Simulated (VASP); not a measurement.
# Ti3Sn (P4/mmm) in VASP: single point with PBEsol

Aim: the single point of Ti3Sn with PBEsol.

Program: VASP 6.6.1. These are calculated values, not measurements. Logs are shortened: lines on timing, memory, paths and dates and some standing lists are left out, and cuts for length are marked.

**1. Starting point**

Symmetry: P4/mmm, No. 123, tetragonal system. Conventional cell: a = 4.157 Å, b = 4.157 Å, c = 4.240 Å, α = 90.00°, β = 90.00°, γ = 90.00°. Ti (site symmetry 4/mmm) is surrounded by 4 Sn at 2.94 Å and 8 Ti at 2.97 Å. Around Ti (site symmetry mmm) lie 8 Ti at 2.94 to 2.97 Å and 4 Sn at 2.97 Å. Sn (site symmetry 4/mmm) has 12 Ti at 2.94 to 2.97 Å as nearest neighbours.

Measurements of this composition are mostly on another form, of space group No. 194.

**2. Single point, PBEsol**

Input file INCAR:

```
SYSTEM = Ti3Sn
PREC = Accurate ; ENCUT = 520
EDIFF = 1E-7 ; ISMEAR = 1
SIGMA = 0.05 ; LREAL = .FALSE.
LASPH = .TRUE. ; NELM = 80
ALGO = Normal ; ISIF = 2
LWAVE = .FALSE. ; LCHARG = .TRUE.
GGA = PS ; LELF = .TRUE.
LVHAR = .TRUE. ; NBANDS = 33
```

Input file KPOINTS:

```
Automatic mesh
0
G
  8 8 8
  0 0 0
```

Input file POSCAR:

```
Ti3Sn
1.0
    4.1569290000      0.0000000000      0.0000000000
    0.0000000000      4.1569290000      0.0000000000
    0.0000000000      0.0000000000      4.2400675800
Ti Sn
3 1
Direct
    0.5000000000      0.5000000000      0.0000000000
    0.5000000000      0.0000000000      0.5000000000
    0.0000000000      0.5000000000      0.5000000000
    0.0000000000      0.0000000000      0.0000000000
```

Potentials or basis: VASP PAW PBE potentials, release 64 (Ti_sv, Sn_d).

On the command line:

```
cat potpaw_PBE.64/Ti_sv/POTCAR potpaw_PBE.64/Sn_d/POTCAR > POTCAR
mpirun -np 1 vasp_std > vasp.out
```

OUTCAR:

```text
SYSTEM = Ti3Sn
   PREC = Accurate
   ENCUT = 520
   EDIFF = 1E-7
   ISMEAR = 1
   LREAL = .FALSE.
   LASPH = .TRUE.
   NELM = 80
   ISIF = 2
   GGA = PS

 ion  position               nearest neighbor table
   1  0.500  0.500  0.000-   4 2.94   4 2.94   4 2.94   4 2.94
   2  0.500  0.000  0.500-   4 2.97   4 2.97   4 2.97   4 2.97
   3  0.000  0.500  0.500-   4 2.97   4 2.97   4 2.97   4 2.97
   4  0.000  0.000  0.000-   1 2.94   1 2.94   1 2.94   1 2.94   3 2.97   2 2.97   3 2.97   3 2.97
                             3 2.97   2 2.97   2 2.97   2 2.97

  LATTYP: Found a simple tetragonal cell.
 ALAT       =     4.1569290000
 C/A-ratio  =     1.0200000000

  Lattice vectors:

 A1 = (   4.1569290000,   0.0000000000,   0.0000000000)
 A2 = (   0.0000000000,   4.1569290000,   0.0000000000)
 A3 = (   0.0000000000,   0.0000000000,   4.2400675800)

Analysis of symmetry for initial positions (statically):
=====================================================================
 Subroutine PRICEL returns:
 Original cell was already a primitive cell.

 Routine SETGRP: Setting up the symmetry group for a
 simple tetragonal supercell.

 Subroutine GETGRP returns: Found 16 space group operations
 (whereof 16 operations were pure point group operations)
 out of a pool of 16 trial point group operations.

The static configuration has the point symmetry D_4h.

Analysis of symmetry for dynamics (positions and initial velocities):
=====================================================================
 Subroutine PRICEL returns:
 Original cell was already a primitive cell.

 Routine SETGRP: Setting up the symmetry group for a
 simple tetragonal supercell.

 Subroutine GETGRP returns: Found 16 space group operations
 (whereof 16 operations were pure point group operations)
 out of a pool of 16 trial point group operations.

The dynamic configuration has the point symmetry D_4h.

 Subroutine INISYM returns: Found 16 space group operations
 (whereof 16 operations are pure point group operations),
 and found     1 'primitive' translations

----------------------------------------------------------------------------------------

                                     Primitive cell

  volume of cell :      73.2686

  direct lattice vectors                    reciprocal lattice vectors
     4.156929000  0.000000000  0.000000000     0.240562203  0.000000000  0.000000000
     0.000000000  4.156929000  0.000000000     0.000000000  0.240562203  0.000000000
     0.000000000  0.000000000  4.240067580     0.000000000  0.000000000  0.235845298

  length of vectors
     4.156929000  4.156929000  4.240067580     0.240562203  0.240562203  0.235845298

  position of ions in fractional coordinates (direct lattice)
     0.500000000  0.500000000  0.000000000
     0.500000000  0.000000000  0.500000000
     0.000000000  0.500000000  0.500000000
     0.000000000  0.000000000  0.000000000

  ion indices of the primitive-cell ions
   primitive index   ion index
                 1           1
                 2           2
                 3           3
                 4           4

----------------------------------------------------------------------------------------

 KPOINTS: Automatic mesh

Automatic generation of k-mesh.
 Grid dimensions read from file:
 generate k-points for:    8    8    8

 Generating k-lattice:

  Cartesian coordinates                     Fractional coordinates (reciprocal lattice)
     0.030070275  0.000000000  0.000000000     0.125000000  0.000000000  0.000000000
     0.000000000  0.030070275  0.000000000     0.000000000  0.125000000  0.000000000
     0.000000000  0.000000000  0.029480662     0.000000000  0.000000000  0.125000000

  Length of vectors
     0.030070275  0.030070275  0.029480662

  Shift w.r.t. Gamma in fractional coordinates (k-lattice)
     0.000000000  0.000000000  0.000000000

 Subroutine IBZKPT returns following result:
 ===========================================

 Found     75 irreducible k-points:

 Following reciprocal coordinates:
            Coordinates               Weight
  0.000000  0.000000  0.000000      1.000000
  0.125000  0.000000  0.000000      4.000000
  0.250000  0.000000  0.000000      4.000000
  0.375000  0.000000  0.000000      4.000000
  0.500000  0.000000  0.000000      2.000000
  0.125000  0.125000  0.000000      4.000000
[... 16 lines left out ...]
  0.375000  0.125000  0.125000     16.000000
  0.500000  0.125000  0.125000      8.000000
 [... further k-points ...]
   k-points           NKPTS =     75   k-points in BZ     NKDIM =     75   number of bands    NBANDS=     33
   number of dos      NEDOS =    301   number of ions     NIONS =      4
   total plane-waves  NPLWV =  32768
   dimension x,y,z NGX =    32 NGY =   32 NGZ =   32
   dimension x,y,z NGXF=    64 NGYF=   64 NGZF=   64
   ions per type =               3   1
   NGX,Y,Z   is equivalent  to a cutoff of  12.80, 12.80, 12.55 a.u.
   NGXF,Y,Z  is equivalent  to a cutoff of  25.60, 25.60, 25.09 a.u.
 SYSTEM =  Ti3Sn
   PREC   = accura    normal or accurate (medium, high low for compatibility)
   ISTART =      0    job   : 0-new  1-cont  2-samecut
   ICHARG =      2    charge: 1-file 2-atom 10-const
   ISPIN  =      1    spin polarized calculation?
   LNONCOLLINEAR =      F non collinear calculations
   LSORBIT =      F    spin-orbit coupling
   LASPH  =      T    aspherical Exc in radial PAW
   ENCUT  =  520.0 eV  38.22 Ry    6.18 a.u.   7.73  7.73  7.88*2*pi/ulx,y,z
   NELM   =     80;   NELMIN=  2; NELMDL= -5     # of ELM steps
   EDIFF  = 0.1E-06   stopping-criterion for ELM
   LREAL  =      F    real-space projection
   EDIFFG = 0.1E-05   stopping-criterion for IOM
   NSW    =      0    number of steps for IOM
   IBRION =     -1    ionic relax: 0-MD 1-quasi-New 2-CG
   NFREE  =      0    steps in history (QN), initial steepest desc. (CG)
   ISIF   =      2    stress and relaxation
   ISYM   =      2    0-nonsym 1-usesym 2-fastsym
   POTIM  = 0.5000    time-step for ionic-motion
   TEBEG  =    0.0;   TEEND  =   0.0 temperature during run
   PSTRESS=    0.0 pullay stress
   NELECT =      50.0000    total number of electrons
   NUPDOWN=      -1.0000    fix difference up-down
   EMIN   =  10.00;   EMAX   =-10.00  energy-range for DOS
   EFERMI =   0.00;   METHOD = LEGACY
   ISMEAR =     1;   SIGMA  =   0.05  broadening in eV -4-tet -1-fermi 0-gaus
   EFERMI_NEDOS =   21; number of points for ismear=-14 and -15
   IALGO  =     38    algorithm
   IMIX   =      4    mixing-type and parameters
     AMIX     =   0.40;   BMIX     =  1.00
     AMIX_MAG =   1.60;   BMIX_MAG =  1.00
  volume/ion in A,a.u.               =      18.32       123.61
  Fermi-wavevector in a.u.,A,eV,Ry     =   1.441315  2.723690 28.264583  2.077388
  Thomas-Fermi vector in A             =   2.559961
   LORBIT       =      0    0 simple, 1 ext, 2 COOP (PROOUT), +10 PAW based schemes
   GGA     = PS    functional components
   LHFCALC =     F    Hartree Fock is set to
   AEXX    =    0.0000 exact exchange contribution
   IVDW    =     0    specifies the selected vdW correction
   LEPSILON=     F    determine dielectric tensor
   LRPA    =     F    only Hartree local field effects (RPA)
 non-spin polarized calculation
 Methfessel and Paxton  Order N= 1 SIGMA  =   0.05
  energy-cutoff  :      520.00
  volume of cell :       73.27
 maximum number of plane-waves:      1992
 NGX is ok and might be reduce to    32
   NGX = 15   NGY = 15   NGZ = 15

 number of electron      49.9999984 magnetization

 Free energy of the ion-electron system (eV)
  ---------------------------------------------------
  ext. energy  EPLUGINS =         0.00000000
  ---------------------------------------------------
  free energy    TOTEN  =       -30.44676449 eV

  energy without entropy =      -30.44698374  energy(sigma->0) =      -30.44683757

 E-fermi :   9.0348     XC(G=0): -11.6596

 val. band max:        9.0328805655   @ k =   0.2500   0.0000   0.3750
 cond. band min:       9.0470281361   @ k =   0.0000   0.0000   0.2500
 fundamental gap:      0.0141475706
 Fermi energy:         9.0347897982

 k-point     1 :       0.0000    0.0000    0.0000
  band No.  band energies     occupation
      1     -47.6104      2.00000
      2     -47.5181      2.00000
      3     -47.5000      2.00000
      4     -24.1224      2.00000
      5     -24.1224      2.00000
      6     -24.1129      2.00000
[... 25 lines left out ...]
     32      11.7546      0.00000
     33      12.0898      0.00000

 k-point     2 :       0.1250    0.0000    0.0000
  band No.  band energies     occupation
      1     -47.6071      2.00000
      2     -47.5187      2.00000
      3     -47.5026      2.00000
      4     -24.1148      2.00000
      5     -24.1130      2.00000
      6     -24.1051      2.00000
[... 25 lines left out ...]
     32      11.6901      0.00000
     33      11.9658      0.00000

 k-point     3 :       0.2500    0.0000    0.0000
  band No.  band energies     occupation
      1     -47.5980      2.00000
      2     -47.5220      2.00000
      3     -47.5082      2.00000
      4     -24.0947      2.00000
      5     -24.0882      2.00000
      6     -24.0840      2.00000
[... 25 lines left out ...]
     32      11.5056      0.00000
     33      11.7461      0.00000

 k-point     4 :       0.3750    0.0000    0.0000
  band No.  band energies     occupation
      1     -47.5862      2.00000
      2     -47.5302      2.00000
      3     -47.5115      2.00000
      4     -24.0703      2.00000
      5     -24.0588      2.00000
      6     -24.0568      2.00000
[... 673 lines left out ...]
     32      11.3133      0.00000
     33      11.4482      0.00000

 k-point    23 :       0.3750    0.1250    0.1250
  band No.  band energies     occupation
      1     -47.5813      2.00000
      2     -47.5308      2.00000
      3     -47.5156      2.00000
      4     -24.1020      2.00000
      5     -24.0603      2.00000
      6     -24.0516      2.00000
[... 25 lines left out ...]
     32      11.1320      0.00000
     33      11.4600      0.00000

 k-point    24 :       0.5000    0.1250    0.1250
  band No.  band energies     occupation
      1     -47.5751      2.00000
      2     -47.5359      2.00000
      3     -47.5166      2.00000
      4     -24.0836      2.00000
      5     -24.0660      2.00000
      6     -24.0480      2.00000
[... 25 lines left out ...]
     32      11.0629      0.00000
     33      11.4809      0.00000

 [... further k-points ...]

------------------------ aborting loop because EDIFF is reached ----------------------------------------

  FORCE on cell =-STRESS in cart. coord.  units (eV):
  Direction    XX          YY          ZZ          XY          YZ          ZX
  --------------------------------------------------------------------------------------
  -------------------------------------------------------------------------------------
  Total       -2.5940754     -2.5940754     -2.7924536      0.0000000      0.0000000     -0.0000000
  in kB      -56.7250899    -56.7250899    -61.0630598      0.0000000      0.0000000     -0.0000000
  external PRESSURE =     -58.1710798 kB  Pullay stress =       0.0000000 kB

 VOLUME and BASIS-vectors are now :
 -----------------------------------------------------------------------------
  energy-cutoff  :      520.00
  volume of cell :       73.27
      direct lattice vectors                 reciprocal lattice vectors
     4.156929000  0.000000000  0.000000000     0.240562203  0.000000000  0.000000000
     0.000000000  4.156929000  0.000000000     0.000000000  0.240562203  0.000000000
     0.000000000  0.000000000  4.240067580     0.000000000  0.000000000  0.235845298

 POSITION                                       TOTAL-FORCE (eV/Angst)
 -----------------------------------------------------------------------------------
      2.07846      2.07846      0.00000         0.000000      0.000000      0.000000
      2.07846      0.00000      2.12003         0.000000      0.000000      0.000000
      0.00000      2.07846      2.12003         0.000000      0.000000      0.000000
      0.00000      0.00000      0.00000         0.000000      0.000000      0.000000
 -----------------------------------------------------------------------------------
    total drift:                                0.000000     -0.000000     -0.000000

  FREE ENERGIE OF THE ION-ELECTRON SYSTEM (eV)
  ---------------------------------------------------
  free  energy   TOTEN  =       -30.4467644904 eV

  energy  without entropy=      -30.4469837412  energy(sigma->0) =      -30.44683757
```

It took 59 s on 1 thread of Intel Xeon 6975P-C (Granite Rapids), shared host; peak memory 0.28 GiB.

What came out:

```
Free energy            : -30.4468 eV
Pressure               : -5.8 GPa
Band gap on the k mesh : none (metal or under the smearing width)
```

Caveat: the PAW data sets were made with another functional, which shifts forces and pressure a little.
